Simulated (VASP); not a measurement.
# ZrIn2 (Fd-3m) in VASP: further runs

One crystal, ZrIn2, is run at these levels: PBE; tasks: single point, relaxation of cell and atoms.

All numbers are computed with VASP 6.6.1; they aren't measurements. Logs are shortened: lines on timing, memory, paths and dates and some standing lists are left out, and cuts for length are marked.

## 1. The cell of the first run

The structure is cubic, space group Fd-3m (No. 227). Conventional cell: a = 8.166 Å, b = 8.166 Å, c = 8.166 Å, α = 90.00°, β = 90.00°, γ = 90.00°. Around Zr (site symmetry -43m) lie 12 In at 3.39 Å and 4 Zr at 3.54 Å. In (site symmetry -3m) is surrounded by 6 In at 2.89 Å.

The cell was built by a generator and needn't be a form met in nature.

## 2. Single point, PBE (species swapped into the CeNi2 type (Fd-3m, No. 227))

File INCAR:

```
SYSTEM = ZrIn2
PREC = Accurate
ENCUT = 520
EDIFF = 1E-6
ISMEAR = 0
SIGMA = 0.02
LREAL = .False.
LASPH = .True.
NELM = 100
ALGO = Normal
ISIF = 2
LWAVE = .False.
LCHARG = .False.
GGA = PE
NBANDS = 47
```

File KPOINTS:

```
Automatic mesh
0
Gamma
  8 8 8
  0 0 0
```

File POSCAR:

```
ZrIn2
1.0
    0.0000000000      4.0829547908      4.0829547908
    4.0829547908      0.0000000000      4.0829547908
    4.0829547908      4.0829547908      0.0000000000
Zr In
2 4
Direct
    0.2500000000      0.2500000000      0.2500000000
    0.0000000000      0.0000000000      0.0000000000
    0.6250000000      0.6250000000      0.1250000000
    0.6250000000      0.1250000000      0.6250000000
    0.6250000000      0.6250000000      0.6250000000
    0.1250000000      0.6250000000      0.6250000000
```

Potentials or basis: VASP PAW PBE potentials, release 64 (Zr_sv, In_d).

The run is started by

```console
$ cat potpaw_PBE.64/Zr_sv/POTCAR potpaw_PBE.64/In_d/POTCAR > POTCAR
$ mpirun -np 1 vasp_std > vasp.out
```

OUTCAR:

```text
SYSTEM = ZrIn2
   PREC = Accurate
   ENCUT = 520
   EDIFF = 1E-6
   ISMEAR = 0
   LREAL = .False.
   LASPH = .True.
   NELM = 100
   ISIF = 2
   GGA = PE

 ion  position               nearest neighbor table
   1  0.250  0.250  0.250-   4 3.39   6 3.39   3 3.39   6 3.39   3 3.39   4 3.39   3 3.39   5 3.39
                             5 3.39   5 3.39   6 3.39   4 3.39   2 3.54   2 3.54   2 3.54   2 3.54
   2  0.000  0.000  0.000-   3 3.39   4 3.39   3 3.39   6 3.39   4 3.39   6 3.39   5 3.39   5 3.39
                             5 3.39   3 3.39   4 3.39   6 3.39   1 3.54   1 3.54   1 3.54   1 3.54
   3  0.625  0.625  0.125-   5 2.89   4 2.89   5 2.89   6 2.89   4 2.89   6 2.89   2 3.39   1 3.39
                             2 3.39   1 3.39   1 3.39   2 3.39
   4  0.625  0.125  0.625-   5 2.89   3 2.89   3 2.89   5 2.89   6 2.89   6 2.89   2 3.39   1 3.39
                             2 3.39   1 3.39   1 3.39   2 3.39
   5  0.625  0.625  0.625-   3 2.89   4 2.89   6 2.89   3 2.89   4 2.89   6 2.89   2 3.39   1 3.39
                             2 3.39   1 3.39   2 3.39   1 3.39
   6  0.125  0.625  0.625-   5 2.89   3 2.89   4 2.89   3 2.89   4 2.89   5 2.89   1 3.39   2 3.39
                             1 3.39   2 3.39   1 3.39   2 3.39

  LATTYP: Found a face centered cubic cell.
 ALAT       =     8.1659095816

  Lattice vectors:

 A1 = (   0.0000000000,   4.0829547908,   4.0829547908)
 A2 = (   4.0829547908,   0.0000000000,   4.0829547908)
 A3 = (   4.0829547908,   4.0829547908,   0.0000000000)

Analysis of symmetry for initial positions (statically):
=====================================================================
 Subroutine PRICEL returns:
 Original cell was already a primitive cell.

 Routine SETGRP: Setting up the symmetry group for a
 face centered cubic supercell.

 Subroutine GETGRP returns: Found 48 space group operations
 (whereof 24 operations were pure point group operations)
 out of a pool of 48 trial point group operations.

The static configuration has the point symmetry T_d .
 The point group associated with its full space group is O_h .

Analysis of symmetry for dynamics (positions and initial velocities):
=====================================================================
 Subroutine PRICEL returns:
 Original cell was already a primitive cell.

 Routine SETGRP: Setting up the symmetry group for a
 face centered cubic supercell.

 Subroutine GETGRP returns: Found 48 space group operations
 (whereof 24 operations were pure point group operations)
 out of a pool of 48 trial point group operations.

The dynamic configuration has the point symmetry T_d .
 The point group associated with its full space group is O_h .

 Subroutine INISYM returns: Found 48 space group operations
 (whereof 24 operations are pure point group operations),
 and found     1 'primitive' translations

----------------------------------------------------------------------------------------

                                     Primitive cell

  volume of cell :     136.1300

  direct lattice vectors                    reciprocal lattice vectors
     0.000000000  4.082954791  4.082954791    -0.122460332  0.122460332  0.122460332
     4.082954791  0.000000000  4.082954791     0.122460332 -0.122460332  0.122460332
     4.082954791  4.082954791  0.000000000     0.122460332  0.122460332 -0.122460332

  length of vectors
     5.774170040  5.774170040  5.774170040     0.212107517  0.212107517  0.212107517

  position of ions in fractional coordinates (direct lattice)
     0.250000000  0.250000000  0.250000000
     0.000000000  0.000000000  0.000000000
     0.625000000  0.625000000  0.125000000
     0.625000000  0.125000000  0.625000000
     0.625000000  0.625000000  0.625000000
     0.125000000  0.625000000  0.625000000

  ion indices of the primitive-cell ions
   primitive index   ion index
                 1           1
                 2           2
                 3           3
                 4           4
                 5           5
                 6           6

----------------------------------------------------------------------------------------

 KPOINTS: Automatic mesh

Automatic generation of k-mesh.
 Grid dimensions read from file:
 generate k-points for:    8    8    8

 Generating k-lattice:

  Cartesian coordinates                     Fractional coordinates (reciprocal lattice)
    -0.015307542  0.015307542  0.015307542     0.125000000  0.000000000  0.000000000
     0.015307542 -0.015307542  0.015307542     0.000000000  0.125000000  0.000000000
     0.015307542  0.015307542 -0.015307542     0.000000000  0.000000000  0.125000000

  Length of vectors
     0.026513440  0.026513440  0.026513440

  Shift w.r.t. Gamma in fractional coordinates (k-lattice)
     0.000000000  0.000000000  0.000000000

 Subroutine IBZKPT returns following result:
 ===========================================

 Found     29 irreducible k-points:

 Following reciprocal coordinates:
            Coordinates               Weight
  0.000000  0.000000  0.000000      1.000000
  0.125000  0.000000  0.000000      8.000000
  0.250000  0.000000  0.000000      8.000000
  0.375000  0.000000  0.000000      8.000000
  0.500000  0.000000  0.000000      4.000000
  0.125000  0.125000  0.000000      6.000000
[... 16 lines left out ...]
  0.500000  0.250000  0.125000     48.000000
 -0.375000  0.250000  0.125000     24.000000
 [... further k-points ...]
   k-points           NKPTS =     29   k-points in BZ     NKDIM =     29   number of bands    NBANDS=     47
   number of dos      NEDOS =    301   number of ions     NIONS =      6
   total plane-waves  NPLWV = 110592
   dimension x,y,z NGX =    48 NGY =   48 NGZ =   48
   dimension x,y,z NGXF=    96 NGYF=   96 NGZF=   96
   ions per type =               2   4
   NGX,Y,Z   is equivalent  to a cutoff of  13.82, 13.82, 13.82 a.u.
   NGXF,Y,Z  is equivalent  to a cutoff of  27.64, 27.64, 27.64 a.u.
 SYSTEM =  ZrIn2
   PREC   = accura    normal or accurate (medium, high low for compatibility)
   ISTART =      0    job   : 0-new  1-cont  2-samecut
   ICHARG =      2    charge: 1-file 2-atom 10-const
   ISPIN  =      1    spin polarized calculation?
   LNONCOLLINEAR =      F non collinear calculations
   LSORBIT =      F    spin-orbit coupling
   LASPH  =      T    aspherical Exc in radial PAW
   ENCUT  =  520.0 eV  38.22 Ry    6.18 a.u.  10.74 10.74 10.74*2*pi/ulx,y,z
   NELM   =    100;   NELMIN=  2; NELMDL= -5     # of ELM steps
   EDIFF  = 0.1E-05   stopping-criterion for ELM
   LREAL  =      F    real-space projection
[... 7 lines left out ...]
   TEBEG  =    0.0;   TEEND  =   0.0 temperature during run
   PSTRESS=    0.0 pullay stress
   NELECT =      76.0000    total number of electrons
   NUPDOWN=      -1.0000    fix difference up-down
   EMIN   =  10.00;   EMAX   =-10.00  energy-range for DOS
   EFERMI =   0.00;   METHOD = LEGACY
   ISMEAR =     0;   SIGMA  =   0.02  broadening in eV -4-tet -1-fermi 0-gaus
   EFERMI_NEDOS =   21; number of points for ismear=-14 and -15
   IALGO  =     38    algorithm
   IMIX   =      4    mixing-type and parameters
     AMIX     =   0.40;   BMIX     =  1.00
     AMIX_MAG =   1.60;   BMIX_MAG =  1.00
  volume/ion in A,a.u.               =      22.69       153.11
  Fermi-wavevector in a.u.,A,eV,Ry     =   1.348015  2.547379 24.723759  1.817145
  Thomas-Fermi vector in A             =   2.475719
   LORBIT       =      0    0 simple, 1 ext, 2 COOP (PROOUT), +10 PAW based schemes
   GGA     = PE    functional components
   LHFCALC =     F    Hartree Fock is set to
   AEXX    =    0.0000 exact exchange contribution
   IVDW    =     0    specifies the selected vdW correction
   LEPSILON=     F    determine dielectric tensor
   LRPA    =     F    only Hartree local field effects (RPA)
 non-spin polarized calculation
 Gauss-broadening in eV      SIGMA  =   0.02
  energy-cutoff  :      520.00
  volume of cell :      136.13
 maximum number of plane-waves:      3695
 NGX is ok and might be reduce to    48
   NGX = 21   NGY = 21   NGZ = 21

 number of electron      75.9999997 magnetization

 Free energy of the ion-electron system (eV)
  ---------------------------------------------------
  ext. energy  EPLUGINS =         0.00000000
  ---------------------------------------------------
  free energy    TOTEN  =       -27.54460417 eV

  energy without entropy =      -27.54460417  energy(sigma->0) =      -27.54460417

 E-fermi :   9.5755     XC(G=0): -11.0533

 val. band max:        9.4796846605   @ k =  -0.2500   0.3750   0.1250
 cond. band min:       9.6753067177   @ k =   0.5000   0.3750   0.0000
 fundamental gap:      0.1956220572
 Fermi energy:         9.5755272273

 k-point     1 :       0.0000    0.0000    0.0000
  band No.  band energies     occupation
      1     -39.9233      2.00000
      2     -39.8970      2.00000
      3     -17.9648      2.00000
      4     -17.9648      2.00000
      5     -17.9648      2.00000
      6     -17.8629      2.00000
[... 39 lines left out ...]
     46      13.2006      0.00000
     47      13.3721      0.00000

 k-point     2 :       0.1250    0.0000    0.0000
  band No.  band energies     occupation
      1     -39.9226      2.00000
      2     -39.8977      2.00000
      3     -17.9663      2.00000
      4     -17.9663      2.00000
      5     -17.9640      2.00000
      6     -17.8640      2.00000
[... 39 lines left out ...]
     46      12.6263      0.00000
     47      12.6263      0.00000

 k-point     3 :       0.2500    0.0000    0.0000
  band No.  band energies     occupation
      1     -39.9205      2.00000
      2     -39.8997      2.00000
      3     -17.9699      2.00000
      4     -17.9699      2.00000
      5     -17.9628      2.00000
      6     -17.8660      2.00000
[... 39 lines left out ...]
     46      12.0223      0.00000
     47      12.1741      0.00000

 k-point     4 :       0.3750    0.0000    0.0000
  band No.  band energies     occupation
      1     -39.9180      2.00000
      2     -39.9022      2.00000
      3     -17.9732      2.00000
      4     -17.9732      2.00000
      5     -17.9624      2.00000
      6     -17.8673      2.00000
[... 939 lines left out ...]
     46      12.2680      0.00000
     47      12.4392      0.00000

 k-point    23 :       0.5000    0.2500    0.1250
  band No.  band energies     occupation
      1     -39.9162      2.00000
      2     -39.9041      2.00000
      3     -17.9834      2.00000
      4     -17.9773      2.00000
      5     -17.9447      2.00000
      6     -17.8842      2.00000
[... 39 lines left out ...]
     46      12.5377      0.00000
     47      13.0042      0.00000

 k-point    24 :      -0.3750    0.2500    0.1250
  band No.  band energies     occupation
      1     -39.9148      2.00000
      2     -39.9055      2.00000
      3     -17.9852      2.00000
      4     -17.9788      2.00000
      5     -17.9421      2.00000
      6     -17.8868      2.00000
[... 39 lines left out ...]
     46      12.2614      0.00000
     47      13.2733      0.00000

 [... further k-points ...]
[... 5 lines left out ...]
  --------------------------------------------------------------------------------------
  -------------------------------------------------------------------------------------
  Total       -0.0274030     -0.0274030     -0.0274030      0.0000000      0.0000000      0.0000000
  in kB       -0.3225186     -0.3225186     -0.3225186      0.0000000      0.0000000      0.0000000
  external PRESSURE =      -0.3225186 kB  Pullay stress =       0.0000000 kB

 VOLUME and BASIS-vectors are now :
 -----------------------------------------------------------------------------
  energy-cutoff  :      520.00
  volume of cell :      136.13
      direct lattice vectors                 reciprocal lattice vectors
     0.000000000  4.082954791  4.082954791    -0.122460332  0.122460332  0.122460332
     4.082954791  0.000000000  4.082954791     0.122460332 -0.122460332  0.122460332
     4.082954791  4.082954791  0.000000000     0.122460332  0.122460332 -0.122460332

 POSITION                                       TOTAL-FORCE (eV/Angst)
 -----------------------------------------------------------------------------------
      2.04148      2.04148      2.04148        -0.000000     -0.000000     -0.000000
      0.00000      0.00000      0.00000         0.000000      0.000000      0.000000
      3.06222      3.06222      5.10369         0.000000      0.000000     -0.000000
      3.06222      5.10369      3.06222         0.000000      0.000000     -0.000000
      5.10369      5.10369      5.10369         0.000000      0.000000     -0.000000
      5.10369      3.06222      3.06222         0.000000      0.000000     -0.000000
 -----------------------------------------------------------------------------------
    total drift:                                0.000000      0.000000      0.000000

  FREE ENERGIE OF THE ION-ELECTRON SYSTEM (eV)
  ---------------------------------------------------
  free  energy   TOTEN  =       -27.5446041727 eV

  energy  without entropy=      -27.5446041727  energy(sigma->0) =      -27.54460417
```

It took 2.7 min on 1 thread of Intel Xeon Platinum 8488C (Sapphire Rapids), shared host; peak memory 0.38 GiB.

What came out:

```yaml
Free_energy: -27.5446 eV
Pressure: 0.0 GPa
Band_gap_on_the_k_mesh: 0.20 eV, indirect (least direct gap 0.22 eV)
```

Caveat: spin-orbit coupling is left out, which moves the levels of the heavy elements.

[end of part 1 of 2]
